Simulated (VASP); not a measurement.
# Na3Ge4Au4 (a cell with a defect) in VASP: notebook, part 2 of 3

VASP 6.6.1. Earlier steps stand in the parts before.

## Step 3: Single point, PBE

File INCAR:

```
SYSTEM = Na3Ge4Au4
  PREC = Accurate
  ENCUT = 520
  EDIFF = 1E-7
  ISMEAR = -1
  SIGMA = 0.05
  LREAL = .False.
  LASPH = .True.
  NELM = 100
  ALGO = Fast
  ISIF = 2
  LWAVE = .False.
  LCHARG = .False.
  GGA = PE
  NBANDS = 72
```

File KPOINTS:

```
Automatic mesh
0
Gamma
  3 2 3
  0 0 0
```

File POSCAR:

```
Na3Ge4Au4
1.0
   -2.2187942500      3.6317580000      3.7787751500
    8.8751780000      0.0000000000     -0.0000005900
    2.2187942500      3.6317580000     -3.7787751500
Na Ge Au
3 4 4
Direct
    0.2785563361      0.3355723041      0.7180166734
    0.5808678903      0.7941417086      0.4156745555
    0.2222682516      0.8746898382      0.7742887877
    0.6479192456      0.1643727071      1.0059979482
   -0.0094155034      0.1643671913      0.3486600235
    0.6430819442      0.6557124738      1.0058668569
   -0.0093391621      0.6557052719      0.3534515727
    0.1974128017      0.0008630943      0.2040789828
    0.7924806847      0.0008743120      0.7991542756
    0.1993491039      0.5052770933      0.1837802236
    0.8127879733      0.5052858396      0.7971989807
```

Potentials or basis: VASP PAW PBE potentials, release 64 (Na_pv, Ge_d, Au).

Command:

```
> cat potpaw_PBE.64/Na_pv/POTCAR potpaw_PBE.64/Ge_d/POTCAR potpaw_PBE.64/Au/POTCAR > POTCAR
> mpirun -np 1 vasp_std > vasp.out
```

OUTCAR:

```text
SYSTEM = Na3Ge4Au4
   PREC = Accurate
   ENCUT = 520
   EDIFF = 1E-7
   ISMEAR = -1
   LREAL = .False.
   LASPH = .True.
   NELM = 100
   ISIF = 2
   GGA = PE

 ion  position               nearest neighbor table
   1  0.279  0.336  0.718-  11 2.86  10 2.86   9 3.11   8 3.11
   2  0.581  0.794  0.416-   8 3.16   9 3.16
   3  0.222  0.875  0.774-   8 2.99   9 2.99   8 3.11   9 3.11  11 3.17  10 3.17
   4  0.648  0.164  0.006-   5 2.49   9 2.61  11 2.62   8 2.62
   5  0.991  0.164  0.349-   4 2.49   8 2.61  10 2.62   9 2.62
   6  0.643  0.656  0.006-   7 2.52  10 2.54  11 2.61   9 2.65
   7  0.991  0.656  0.353-   6 2.52  11 2.54  10 2.61   8 2.65
   8  0.197  0.001  0.204-   5 2.61   4 2.62   7 2.65   9 2.94   3 2.99   3 3.11   1 3.11   2 3.16

   9  0.792  0.001  0.799-   4 2.61   5 2.62   6 2.65   8 2.94   3 2.99   3 3.11   1 3.11   2 3.16

  10  0.199  0.505  0.184-   6 2.54   7 2.61   5 2.62  11 2.81   1 2.86   3 3.17
  11  0.813  0.505  0.797-   7 2.54   6 2.61   4 2.62  10 2.81   1 2.86   3 3.17

  LATTYP: Found a base centered monoclinic cell.
 ALAT       =     8.7640606018
 B/A-ratio  =     0.8287843193
 C/A-ratio  =     0.9999999997
 COS(beta)  =    -0.4872408670

  Lattice vectors:

 A1 = (  -2.2187942500,  -3.6317580000,   3.7787751500)
 A2 = (  -2.2187942500,   3.6317580000,   3.7787751500)
 A3 = (  -4.4375895000,   0.0000000000,  -7.5575497100)

Analysis of symmetry for initial positions (statically):
=====================================================================
 Subroutine PRICEL returns:
 Original cell was already a primitive cell.

 Routine SETGRP: Setting up the symmetry group for a
 base centered monoclinic supercell.

 Subroutine GETGRP returns: Found  1 space group operations
 (whereof  1 operations were pure point group operations)
 out of a pool of  4 trial point group operations.

The static configuration has the point symmetry C_1 .

Analysis of symmetry for dynamics (positions and initial velocities):
=====================================================================
 Subroutine PRICEL returns:
 Original cell was already a primitive cell.

 Routine SETGRP: Setting up the symmetry group for a
 base centered monoclinic supercell.

 Subroutine GETGRP returns: Found  1 space group operations
 (whereof  1 operations were pure point group operations)
 out of a pool of  4 trial point group operations.

The dynamic configuration has the point symmetry C_1 .

 Subroutine INISYM returns: Found  1 space group operations
 (whereof  1 operations are pure point group operations),
 and found     1 'primitive' translations

----------------------------------------------------------------------------------------

                                     Primitive cell

  volume of cell :     243.5987

  direct lattice vectors                    reciprocal lattice vectors
    -2.218794250  3.631758000  3.778775150     0.000000009  0.137674371  0.132318013
     8.875178000  0.000000000 -0.000000590     0.112673801  0.000000000  0.066158999
[... 68 lines left out ...]
  0.333333  0.500000  0.333333      2.000000
 -0.333333  0.500000  0.333333      2.000000
   k-points           NKPTS =     10   k-points in BZ     NKDIM =     10   number of bands    NBANDS=     72
   number of dos      NEDOS =    301   number of ions     NIONS =     11
   total plane-waves  NPLWV = 123480
   dimension x,y,z NGX =    42 NGY =   70 NGZ =   42
   dimension x,y,z NGXF=    84 NGYF=  140 NGZF=   84
   ions per type =               3   4   4
   NGX,Y,Z   is equivalent  to a cutoff of  12.27, 13.11, 12.27 a.u.
   NGXF,Y,Z  is equivalent  to a cutoff of  24.54, 26.22, 24.54 a.u.
 SYSTEM =  Na3Ge4Au4
   PREC   = accura    normal or accurate (medium, high low for compatibility)
   ISTART =      0    job   : 0-new  1-cont  2-samecut
   ICHARG =      2    charge: 1-file 2-atom 10-const
   ISPIN  =      1    spin polarized calculation?
   LNONCOLLINEAR =      F non collinear calculations
   LSORBIT =      F    spin-orbit coupling
   LASPH  =      T    aspherical Exc in radial PAW
   ENCUT  =  520.0 eV  38.22 Ry    6.18 a.u.  10.58 16.50 10.58*2*pi/ulx,y,z
   NELM   =    100;   NELMIN=  2; NELMDL= -5     # of ELM steps
   EDIFF  = 0.1E-06   stopping-criterion for ELM
   LREAL  =      F    real-space projection
   EDIFFG = 0.1E-05   stopping-criterion for IOM
   NSW    =      0    number of steps for IOM
   IBRION =     -1    ionic relax: 0-MD 1-quasi-New 2-CG
   NFREE  =      0    steps in history (QN), initial steepest desc. (CG)
   ISIF   =      2    stress and relaxation
   ISYM   =      2    0-nonsym 1-usesym 2-fastsym
   POTIM  = 0.5000    time-step for ionic-motion
   TEBEG  =    0.0;   TEEND  =   0.0 temperature during run
   PSTRESS=    0.0 pullay stress
   NELECT =     121.0000    total number of electrons
   NUPDOWN=      -1.0000    fix difference up-down
   EMIN   =  10.00;   EMAX   =-10.00  energy-range for DOS
   EFERMI =   0.00;   METHOD = LEGACY
   ISMEAR =    -1;   SIGMA  =   0.05  broadening in eV -4-tet -1-fermi 0-gaus
   EFERMI_NEDOS =   21; number of points for ismear=-14 and -15
   IALGO  =     68    algorithm
   IMIX   =      4    mixing-type and parameters
     AMIX     =   0.40;   BMIX     =  1.00
     AMIX_MAG =   1.60;   BMIX_MAG =  1.00
  volume/ion in A,a.u.               =      22.15       149.44
  Fermi-wavevector in a.u.,A,eV,Ry     =   1.296517  2.450062 22.870807  1.680957
  Thomas-Fermi vector in A             =   2.427968
   LORBIT       =      0    0 simple, 1 ext, 2 COOP (PROOUT), +10 PAW based schemes
   GGA     = PE    functional components
   LHFCALC =     F    Hartree Fock is set to
   AEXX    =    0.0000 exact exchange contribution
   IVDW    =     0    specifies the selected vdW correction
   LEPSILON=     F    determine dielectric tensor
   LRPA    =     F    only Hartree local field effects (RPA)
 non-spin polarized calculation
 RMM-DIIS sequential band-by-band and
  energy-cutoff  :      520.00
  volume of cell :      243.60
 maximum number of plane-waves:      6597
 NGX is ok and might be reduce to    42
   NGX = 21   NGY = 33   NGZ = 21

 number of electron     121.0000015 magnetization

 Free energy of the ion-electron system (eV)
  ---------------------------------------------------
  ext. energy  EPLUGINS =         0.00000000
  ---------------------------------------------------
  free energy    TOTEN  =       -37.14561843 eV

  energy without entropy =      -37.12066485  energy(sigma->0) =      -37.13314164

 E-fermi :   4.2803     XC(G=0):  -9.7985

 val. band max:        4.2199050063   @ k =  -0.0000   0.5000   0.0000
 cond. band min:       4.3160682039   @ k =   0.3333   0.0000   0.0000
 fundamental gap:      0.0961631976
 Fermi energy:         4.2803183210

 k-point     1 :       0.0000    0.0000    0.0000
  band No.  band energies     occupation
      1     -20.1376      2.00000
      2     -20.0779      2.00000
      3     -20.0767      2.00000
      4     -20.0719      2.00000
      5     -20.0670      2.00000
      6     -20.0644      2.00000
[... 739 lines left out ...]
     71       9.9147      0.00000
     72      10.2606      0.00000

------------------------ aborting loop because EDIFF is reached ----------------------------------------

  FORCE on cell =-STRESS in cart. coord.  units (eV):
  Direction    XX          YY          ZZ          XY          YZ          ZX
  --------------------------------------------------------------------------------------
  -------------------------------------------------------------------------------------
  Total       -0.8134886      4.0654121     -0.4526627     -0.0004467     -0.0012408      1.1905776
  in kB       -5.3504098     26.7386915     -2.9772154     -0.0029378     -0.0081607      7.8305684
  external PRESSURE =       6.1370221 kB  Pullay stress =       0.0000000 kB

 VOLUME and BASIS-vectors are now :
 -----------------------------------------------------------------------------
  energy-cutoff  :      520.00
  volume of cell :      243.60
      direct lattice vectors                 reciprocal lattice vectors
    -2.218794250  3.631758000  3.778775150     0.000000009  0.137674371  0.132318013
     8.875178000  0.000000000 -0.000000590     0.112673801  0.000000000  0.066158999
     2.218794250  3.631758000 -3.778775150    -0.000000009  0.137674371 -0.132318013

 POSITION                                       TOTAL-FORCE (eV/Angst)
 -----------------------------------------------------------------------------------
      3.95334      3.61931     -1.66062         0.348905      0.000358     -0.404947
      6.68162      3.61920      0.62423        -0.022788     -0.000390      0.051352
      8.98785      3.61925     -2.08596        -0.011023     -0.000346      0.030290
      0.03455      2.37487      2.42568        -0.013992     -0.014066      0.053799
      0.03449      4.86381      2.42569        -0.014169      0.014856      0.053608
      4.40572      2.35682      2.40789        -0.050143      0.012958      0.047490
      4.40566      4.88149      2.40787        -0.049810     -0.013174      0.048497
      0.02245      1.45812     -0.02519        -0.042352      0.014940      0.023452
      0.02257      5.78043     -0.02522        -0.042558     -0.015004      0.023486
      4.44988      1.39143      0.05883        -0.051015      0.010637      0.036597
      4.44991      5.84708      0.05891        -0.051054     -0.010770      0.036376
 -----------------------------------------------------------------------------------
    total drift:                                0.000109      0.000519      0.001768

  FREE ENERGIE OF THE ION-ELECTRON SYSTEM (eV)
  ---------------------------------------------------
  free  energy   TOTEN  =       -37.1456184303 eV

  energy  without entropy=      -37.1206648508  energy(sigma->0) =      -37.13314164
```

Run time: 4 min. Hardware: 1 thread of Intel Xeon 6975P-C (Granite Rapids), shared host; peak memory 0.42 GiB.

What came out:

| Quantity | Value |
| --- | --- |
| Free energy | -37.1456 eV |
| Pressure | 0.6 GPa |
| Largest force | 0.535 eV/Å |
| Band gap on the k mesh | none (metal or under the smearing width) |

Forces on the atoms (eV/Å):
```
Na   0.349  0.000 -0.405
Na  -0.023  0.000  0.051
Na  -0.011  0.000  0.030
Ge  -0.014 -0.014  0.054
Ge  -0.014  0.015  0.054
Ge  -0.050  0.013  0.047
Ge  -0.050 -0.013  0.048
Au  -0.042  0.015  0.023
Au  -0.043 -0.015  0.023
Au  -0.051  0.011  0.037
Au  -0.051 -0.011  0.036
```

Caveat: the k mesh is coarse (spacing up to 0.41 Å⁻¹), so the values aren't converged.

(Continued in part 3 of 3.)
